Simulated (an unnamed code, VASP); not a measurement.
# HPb27 (Lead) in two plane-wave programs

Aim: how closely do two programs agree when they are given the same cell, functional and k mesh? The structure shown is the end of the VASP relaxation below.

Program: the unnamed code. Level of theory: plane waves, with VASP 6.6.1 beside it; single point at PBE. Results are calculated unless marked as measured.

### 1. Starting point

The cell holds 28 atoms: 27 Pb and 1 H. Cell: a = 10.655 Å, b = 10.655 Å, c = 10.655 Å, α = 60.0°, β = 60.0°, γ = 60.0°. It derives from Pb (Lead). Nearest the centre at fractional (0.167, 0.167, 0.000): Pb10 at 1.56 Å, H28 at 1.77 Å, Pb4 at 1.95 Å, Pb1 at 2.99 Å, Pb13 at 3.05 Å, Pb15 at 3.21 Å, Pb2 at 3.22 Å, Pb12 at 3.91 Å.

### 2. VASP: relaxation, PBE

This run makes the geometry at which the two programs are then compared.

Lines of VASP's logs that name or quote its potential files are left out.

Contents of INCAR:

```
SYSTEM = HPb27
PREC = Normal
ENCUT = 280
EDIFF = 1E-05
NELM = 120
ISMEAR = 1
SIGMA = 0.15
LREAL = Auto
ALGO = Fast
GGA = PE
LORBIT = 11
LWAVE = .FALSE.
LCHARG = .FALSE.
KPAR = 3
IBRION = 2
NSW = 60
ISIF = 2
EDIFFG = -0.05
POTIM = 0.4
MAXMIX = 40
ISYM = 0
```

Contents of POSCAR:

```
HPb27
1.0
    0.0000000000      7.5342765354      7.5342765354
    7.5342765354      0.0000000000      7.5342765354
    7.5342765354      7.5342765354      0.0000000000
Pb H
27 1
Direct
    0.0010704027     -0.0001932460      0.0011106113
    0.0035237460     -0.0023388291      0.3322128861
    0.0019678648     -0.0010000946      0.6662414002
    0.0003729658      0.3344116362     -0.0002975179
    0.0001213452      0.3319321856      0.3327795380
   -0.0011302756      0.3336872722      0.6679023860
    0.0007072456      0.6659810348     -0.0013899714
    0.0034195600      0.6659194916      0.3333489109
    0.0008592426      0.6653434855      0.6607929725
    0.3344656986     -0.0005554767     -0.0005652425
    0.3285452631      0.0037857046      0.3351695056
    0.3323604393      0.0027330189      0.6693562564
    0.3320503912      0.3350608164     -0.0030919310
    0.3306527935      0.3342002241      0.3327558242
    0.3320445859      0.3343612196      0.6654475379
    0.3325818498      0.6660741813      0.0008459484
    0.3341539392      0.6666977638      0.3348783612
    0.3347248969      0.6639440131      0.6672172996
    0.6652909794      0.0038031724     -0.0014694098
    0.6646192440      0.0012141656      0.3320659085
    0.6656532992     -0.0015938852      0.6684041683
    0.6677818474      0.3309791495     -0.0005853766
    0.6651737915      0.3304494449      0.3368423796
    0.6675595620      0.3316506426      0.6690246395
    0.6690776546      0.6649284615     -0.0004141304
    0.6630526275      0.6663471676      0.3360309853
    0.6672500093      0.6681414483      0.6648998577
    0.1626587899      0.1675019413      0.1663453972
```

Contents of KPOINTS:

```
Automatic mesh
0
Gamma
2 2 2
0 0 0
```

The projector-augmented-wave data sets are Pb and H (PBE family, release 64).

Launch:

```bash
$ mpirun -np 3 vasp_std
```

Numbers of over 12 decimals in the logs are rounded to 6 here.

Output:

```text
[banner, memory and clock lines left out]
running    3 mpi-ranks, on    1 nodes
 distrk:  each k-point on    1 cores,    3 groups
 distr:  one band on    1 cores,    1 groups

 POSCAR found type information on POSCAR PbH
 POSCAR found :  2 types and      28 ions
 LDA part: xc-table for (Slater+PW92), standard interpolation
 POSCAR, INCAR and KPOINTS ok, starting setup
 FFT: planning ... GRIDC
 FFT: planning ... GRID_SOFT
 FFT: planning ... GRID
 WAVECAR not read
 entering main loop
       N       E                     dE             d eps       ncg     rms          rms(c)
DAV:   1     0.356871599291E+03    0.35687E+03   -0.23720E+04  1104   0.727E+02
DAV:   2    -0.522434862706E+02   -0.40912E+03   -0.39483E+03  1290   0.134E+02
DAV:   3    -0.956007727002E+02   -0.43357E+02   -0.41714E+02  1416   0.480E+01
DAV:   4    -0.968582591929E+02   -0.12575E+01   -0.12249E+01  1304   0.875E+00
DAV:   5    -0.968968400274E+02   -0.38581E-01   -0.38467E-01  1355   0.161E+00    0.243E+01
RMM:   6    -0.963794032080E+02    0.51744E+00   -0.92176E-01  1110   0.141E+00    0.149E+01
RMM:   7    -0.963304545237E+02    0.48949E-01   -0.10400E+00  1164   0.159E+00    0.206E+00
RMM:   8    -0.962965902953E+02    0.33864E-01   -0.11895E-01  1128   0.809E-01    0.105E+00
RMM:   9    -0.962943699012E+02    0.22204E-02   -0.61850E-02  1177   0.431E-01    0.462E-01
RMM:  10    -0.962945209212E+02   -0.15102E-03   -0.92569E-03  1195   0.185E-01    0.218E-01
RMM:  11    -0.962943089802E+02    0.21194E-03   -0.14160E-03  1178   0.819E-02    0.557E-02
RMM:  12    -0.962943491357E+02   -0.40155E-04   -0.53709E-04  1240   0.371E-02    0.277E-02
RMM:  13    -0.962943476784E+02    0.14573E-05   -0.48359E-05   891   0.125E-02
   1 F= -.96294348E+02 E0= -.96283562E+02  d E =-.962943E+02
[... from here on, the cycles between the ionic steps are left out ...]
   2 F= -.96301426E+02 E0= -.96290998E+02  d E =-.707861E-02
   3 F= -.96319022E+02 E0= -.96308932E+02  d E =-.246747E-01
   4 F= -.96336422E+02 E0= -.96324962E+02  d E =-.420741E-01
  24 F= -.96692488E+02 E0= -.96708655E+02  d E =-.126741E-01
  25 F= -.96695229E+02 E0= -.96711164E+02  d E =-.154152E-01
  26 F= -.96693024E+02 E0= -.96708264E+02  d E =-.132105E-01
  27 F= -.96695708E+02 E0= -.96711491E+02  d E =-.158944E-01
  28 F= -.96706132E+02 E0= -.96723040E+02  d E =-.104236E-01
  29 F= -.96711271E+02 E0= -.96728517E+02  d E =-.155629E-01
  30 F= -.96719250E+02 E0= -.96735986E+02  d E =-.797899E-02
  31 F= -.96721850E+02 E0= -.96737699E+02  d E =-.105784E-01
  32 F= -.96729911E+02 E0= -.96745450E+02  d E =-.806095E-02
 trial-energy change:   -0.008061  1 .order   -0.007864   -0.010094   -0.005634
 step:  14.5258(harm= 17.7882)  dis= 0.03401  next Energy=   -96.732419 (dE=-0.106E-01)
 bond charge predicted
       N       E                     dE             d eps       ncg     rms          rms(c)
DAV:   1    -0.967277707943E+02    0.21473E-02   -0.89584E-01  1160   0.245E+00    0.581E-01
RMM:   2    -0.967319955365E+02   -0.42247E-02   -0.48461E-02  1117   0.565E-01    0.186E-01
RMM:   3    -0.967328279448E+02   -0.83241E-03   -0.85588E-03  1235   0.204E-01    0.761E-02
RMM:   4    -0.967329412231E+02   -0.11328E-03   -0.11555E-03  1293   0.761E-02    0.653E-02
RMM:   5    -0.967329562957E+02   -0.15073E-04   -0.19747E-04  1209   0.332E-02    0.673E-02
RMM:   6    -0.967329548379E+02    0.14577E-05   -0.37758E-05   891   0.146E-02
  33 F= -.96732955E+02 E0= -.96748598E+02  d E =-.111052E-01
 curvature: -15.28 expect dE=-0.131E-01 dE for cont linesearch -0.137E-03
 trial: gam= 0.32465 g(F)=  0.858E-03 g(S)=  0.000E+00 ort = 0.149E-03 (trialstep = 0.919E+01)
 search vector abs. value=  0.121E-02
 reached required accuracy - stopping structural energy minimisation
```

Hardware: 3 MPI ranks of Intel Xeon Platinum 8488C (Sapphire Rapids), shared host.

Parts of OUTCAR (step 2):

```text
ion  position               nearest neighbor table
   1  0.001  1.000  0.001-   2 3.53  12 3.53  22 3.54  10 3.54  16 3.54   8 3.55   6 3.55   4 3.55
                            20 3.56   3 3.57  19 3.57   7 3.57
   2  0.004  0.998  0.332-  28 2.48  11 3.51   9 3.52  17 3.52   8 3.53   1 3.53  10 3.54   5 3.55
                             3 3.56   4 3.57  23 3.58  21 3.59  20 3.59
   3  0.002  0.999  0.666-  11 3.50   7 3.54   5 3.55  24 3.55  12 3.56  18 3.56   2 3.56   6 3.56
                            19 3.56   1 3.57  21 3.58   9 3.59
   4  0.000  0.334  1.000-  28 2.48  13 3.52  25 3.53   7 3.53   5 3.53   6 3.55  15 3.55   1 3.55
                            22 3.56  10 3.56   2 3.57   9 3.57  23 3.58
   5  0.000  0.332  0.333-  28 2.49  11 3.50  14 3.53   4 3.53   2 3.55   3 3.55  23 3.56  13 3.56
                             7 3.56  24 3.56   6 3.57  26 3.58   8 3.58
   6  0.999  0.334  0.668-   9 3.51  22 3.53  24 3.54  12 3.54  15 3.54   4 3.55  27 3.55   8 3.55
                            14 3.55   1 3.55   3 3.56   5 3.57
   7  0.001  0.666  0.999-  13 3.53   4 3.53  25 3.53   3 3.54  18 3.55  16 3.55   5 3.56   1 3.57
                             8 3.58  19 3.59  26 3.60   9 3.60
   8  0.003  0.666  0.333-   9 3.47  14 3.51  16 3.53   2 3.53  17 3.54   1 3.55   6 3.55  27 3.56
                             5 3.58   7 3.58  20 3.59  26 3.61
   9  0.001  0.665  0.661-   8 3.47   6 3.51  17 3.51  27 3.52   2 3.52  15 3.53  21 3.56   4 3.57
                            25 3.57  18 3.58   3 3.59   7 3.60
  10  0.334  0.999  0.999-  12 3.51  21 3.53   2 3.54   1 3.54  19 3.54  13 3.55  16 3.55  17 3.56
                            15 3.56   4 3.56  25 3.56  11 3.57
  11  0.329  0.004  0.335-   5 3.50   3 3.50   2 3.51  14 3.52  20 3.55  17 3.56  13 3.57  10 3.57
                            12 3.58  26 3.58  18 3.58  19 3.59
  12  0.332  0.003  0.669-  10 3.51  15 3.51  21 3.52   1 3.53   6 3.54   3 3.56  14 3.56  16 3.56
                            27 3.57  20 3.57  11 3.58  18 3.61
  13  0.332  0.335  0.997-  18 3.51   4 3.52   7 3.53  24 3.53  15 3.54  19 3.54  10 3.55  16 3.55
                             5 3.56  14 3.57  11 3.57  22 3.57
  14  0.331  0.334  0.333-   8 3.51  11 3.52   5 3.53  16 3.54  15 3.55   6 3.55  20 3.55  12 3.56
                            23 3.57  13 3.57  22 3.57  17 3.57
  15  0.332  0.334  0.665-  12 3.51  23 3.53   9 3.53  17 3.53  13 3.54  18 3.54   6 3.54   4 3.55
                            14 3.55  10 3.56  21 3.57  24 3.58
  16  0.333  0.666  0.001-   8 3.53  14 3.54   1 3.54   7 3.55  13 3.55  10 3.55  18 3.55  12 3.56
                            17 3.57  22 3.57  25 3.57  27 3.57
  17  0.334  0.667  0.335-  26 3.51   9 3.51   2 3.52  18 3.53  15 3.53   8 3.54  23 3.56  10 3.56
                            11 3.56  25 3.57  16 3.57  14 3.57
  18  0.335  0.664  0.667-  13 3.51  26 3.51  17 3.53  15 3.54  24 3.54   7 3.55  27 3.55  16 3.55
                             3 3.56  11 3.58   9 3.58  12 3.61
  19  0.665  0.004  0.999-  24 3.50  22 3.50  20 3.54  13 3.54  10 3.54  21 3.54   3 3.56   1 3.57
                            25 3.59   7 3.59  11 3.59  26 3.60
  20  0.665  0.001  0.332-  22 3.53  19 3.54  23 3.54  27 3.55  11 3.55  14 3.55  26 3.56   1 3.56
                            12 3.57  21 3.57   8 3.59   2 3.59
  21  0.666  0.998  0.668-  12 3.52  10 3.53  27 3.53  23 3.54  25 3.54  19 3.54   9 3.56  24 3.56
                            15 3.57  20 3.57   3 3.58   2 3.59
  22  0.668  0.331  0.999-  19 3.50  24 3.52  20 3.53   6 3.53   1 3.54   4 3.56  25 3.57  13 3.57
                            16 3.57  14 3.57  27 3.58  23 3.58
  23  0.665  0.330  0.337-  15 3.53  21 3.54  20 3.54  17 3.56   5 3.56  24 3.56  26 3.56  14 3.57
                             2 3.58  22 3.58  25 3.58   4 3.58
  24  0.668  0.332  0.669-  19 3.50  22 3.52  13 3.53   6 3.54  18 3.54   3 3.55  26 3.56  23 3.56
                            27 3.56   5 3.56  21 3.56  15 3.58
  25  0.669  0.665  1.000-   4 3.53   7 3.53  21 3.54  27 3.56  26 3.56  10 3.56  22 3.57  17 3.57
                            16 3.57   9 3.57  23 3.58  19 3.59
  26  0.663  0.666  0.336-  17 3.51  18 3.51  27 3.54  20 3.56  24 3.56  25 3.56  23 3.56   5 3.58
                            11 3.58  19 3.60   7 3.60   8 3.61
  27  0.667  0.668  0.665-   9 3.52  21 3.53  26 3.54  20 3.55   6 3.55  18 3.55   8 3.56  25 3.56
                            24 3.56  12 3.57  16 3.57  22 3.58
  28  0.163  0.168  0.166-   4 2.48   2 2.48   5 2.49

 Found      8 irreducible k-points:

   k-points           NKPTS =      8   k-points in BZ     NKDIM =      8   number of bands    NBANDS=     69

   dimension x,y,z NGX =    48 NGY =   48 NGZ =   48
   dimension x,y,z NGXF=    96 NGYF=   96 NGZF=   96

   ENCUT  =  280.0 eV  20.58 Ry    4.54 a.u.  14.54 14.54 14.54*2*pi/ulx,y,z

   NELECT =     109.0000    total number of electrons

 k-points in reciprocal lattice and weights: Automatic mesh
   0.00000000  0.00000000  0.00000000       0.125
   0.50000000  0.00000000  0.00000000       0.125
   0.00000000  0.50000000  0.00000000       0.125
   0.00000000  0.00000000  0.50000000       0.125
   0.50000000  0.50000000  0.50000000       0.125
   0.50000000  0.50000000  0.00000000       0.125
   0.00000000  0.50000000  0.50000000       0.125
   0.50000000  0.00000000  0.50000000       0.125

 average (electrostatic) potential at core
       1 -43.0549       2 -43.1172       3 -43.0557       4 -43.0861       5 -43.0534
       6 -43.0245       7 -43.0693       8 -43.0452       9 -42.9948      10 -43.0154
      11 -43.0664      12 -42.9817      13 -43.1091      14 -43.0750      15 -43.0820
      16 -42.9976      17 -43.0838      18 -42.9800      19 -43.0551      20 -43.0525
      21 -43.0081      22 -43.0584      23 -43.0899      24 -43.0440      25 -42.9990
      26 -43.0295      27 -43.0186      28 -31.8927

 E-fermi :   4.7393

 k-point     1 :       0.0000    0.0000    0.0000
  band No.  band energies     occupation
    ...
     61       4.5418      2.06863
     62       4.6251      1.95885
     63       4.6415      1.88409
     64       4.6690      1.70474
     65       4.6857      1.56446
     66       6.8386     -0.00000
     67       7.3362     -0.00000
     68       7.3842     -0.00000
     69       7.4722     -0.00000

 k-point     2 :       0.5000    0.0000    0.0000
  band No.  band energies     occupation
    ...
     50       4.4010      2.00643
     51       4.4198      2.01026
     52       4.4691      2.02878
     53       4.5141      2.05516
     54       4.7697      0.66447
     55       4.8465      0.07031
     56       4.8905     -0.05186
     57       4.9132     -0.06949
     58       4.9448     -0.06561
     59       4.9717     -0.05083
    ...

 k-point     3 :       0.0000    0.5000    0.0000
  band No.  band energies     occupation
    ...
     50       4.4027      2.00673
     51       4.4451      2.01808
     52       4.4596      2.02415
     53       4.5142      2.05522
     54       4.7822      0.53705
     55       4.8396      0.10309
     56       4.8839     -0.04195
     57       4.9342     -0.06937
     58       4.9399     -0.06758
     59       4.9781     -0.04685
    ...

  Total        6.9814400      8.7519829      8.9132274      0.0601011     -0.7388437      0.1736726
  in kB       13.0767834     16.3931487     16.6951723      0.1125741     -1.3839120      0.3253024
  external PRESSURE =      15.3883681 kB  Pullay stress =       0.0000000 kB

  energy-cutoff  :      280.00
  volume of cell :      855.37
      direct lattice vectors                 reciprocal lattice vectors
     0.000000000  7.534276535  7.534276535    -0.066363372  0.066363372  0.066363372
     7.534276535  0.000000000  7.534276535     0.066363372 -0.066363372  0.066363372
     7.534276535  7.534276535  0.000000000     0.066363372  0.066363372 -0.066363372

 POSITION                                       TOTAL-FORCE (eV/Angst)
 -----------------------------------------------------------------------------------
      7.42882      0.19330      7.61023         0.019359      0.007118      0.004314
     10.03912      2.66256      7.43355        -0.007972      0.015115      0.013832
     12.46584      5.20015      7.51951         0.018019      0.007797     -0.034116
     10.18133     14.95914     10.11250        -0.020944      0.014546      0.023637
      5.29315     10.04748     10.05241        -0.006522     -0.031759     -0.014735
      7.67270     12.55114     10.01882        -0.009861     -0.003440      0.013207
     12.42786      7.40736      5.06321         0.015507     -0.033121      0.011871
      7.51617      9.88681     12.52323         0.009079     -0.004628      0.010564
      9.97661     12.36291     12.44538         0.019413      0.001696     -0.018152
      0.28778      2.47859      2.51701        -0.047538     -0.012163      0.002628
      2.65086      5.05310      2.41730        -0.006178     -0.000659     -0.030022
      5.08791      7.53268      2.55119        -0.007958      0.005867      0.003411
     10.00270      9.88199      5.08425         0.004792     -0.014794      0.014208
      4.91231      4.85060      4.94101         0.030369      0.024614      0.019536
      7.38498      7.41889      5.05263         0.027662     -0.002463     -0.006836
      4.97236      2.68258      7.53661         0.002960     -0.001045     -0.007843
      7.44644      5.15007      7.50192         0.000306     -0.006151      0.023212
      9.99580      7.71406      7.61265         0.005504      0.016743      0.013567
      7.42037     12.36933      4.95380         0.007498      0.003320     -0.002205
      2.37742      7.38234      5.01032        -0.001105      0.001678      0.012673
      4.94873      9.89823      5.03009        -0.010081     -0.004040     -0.014951
      2.39490      5.16781      7.52396         0.015278      0.008431     -0.025080
      4.94396      7.70207      7.62708         0.038549      0.003422     -0.014424
      7.55045     10.21766      7.56901        -0.006494     -0.010298     -0.013235
      5.11531      4.97987     10.02683        -0.021518      0.013765     -0.013221
      7.67021      7.51585     10.06099        -0.014754      0.008541      0.007618
     10.26061     10.02445     10.02508        -0.013913     -0.007640      0.016009
      2.41345      2.59417      2.51228        -0.039457     -0.000453      0.004534
 -----------------------------------------------------------------------------------
    total drift:                               -0.016096      0.015788      0.008216

  FREE ENERGIE OF THE ION-ELECTRON SYSTEM (eV)
  ---------------------------------------------------
  free  energy   TOTEN  =       -96.7329548379 eV

  energy  without entropy=      -96.7798853192  energy(sigma->0) =      -96.74859833

 reached required accuracy - stopping structural energy minimisation

 total charge
# of ion       s       p       d       tot
------------------------------------------
    1        1.740   1.300   0.061   3.101
    2        1.746   1.274   0.074   3.095
    3        1.740   1.307   0.064   3.111
    4        1.745   1.289   0.073   3.106
    5        1.743   1.306   0.067   3.116
    6        1.738   1.328   0.066   3.133
    7        1.740   1.302   0.064   3.106
    8        1.738   1.320   0.065   3.123
    9        1.736   1.338   0.065   3.140
   10        1.745   1.339   0.093   3.177
   11        1.747   1.291   0.079   3.117
   12        1.736   1.334   0.064   3.134
   13        1.746   1.279   0.076   3.100
   14        1.742   1.296   0.062   3.100
   15        1.740   1.286   0.061   3.087
   16        1.736   1.331   0.064   3.130
   17        1.741   1.283   0.060   3.084
   18        1.736   1.341   0.065   3.143
   19        1.739   1.300   0.061   3.100
   20        1.740   1.306   0.062   3.107
   21        1.736   1.330   0.064   3.130
   22        1.741   1.307   0.063   3.111
   23        1.742   1.290   0.061   3.093
   24        1.737   1.322   0.065   3.124
   25        1.737   1.328   0.064   3.129
   26        1.739   1.321   0.065   3.124
   27        1.741   1.334   0.071   3.146
   28        0.477   0.008   0.000   0.485
--------------------------------------------------
tot         47.466  35.389   1.798  84.653

[... 3 further parts left out ...]
```

This run has no spin polarisation. Its electron count is odd, so without a moment it is a metal by construction. The data set Pb keeps the semicore shell frozen, which is cheaper and a little less accurate.

(Continued in part 2 of 2.)

[Lines on the potential files, build, host, timing and source positions are cut from VASP's logs without a mark.]

[Logs are printed without paths, hosts, clocks, repeated set-up lines and the standing remarks that a program may print on its own settings, such as how far it seeks lower states.]

[Hosts, paths, dates, database ids (printed as entryN), source tags and the programs' standing remarks are cut or masked in the printed files.]
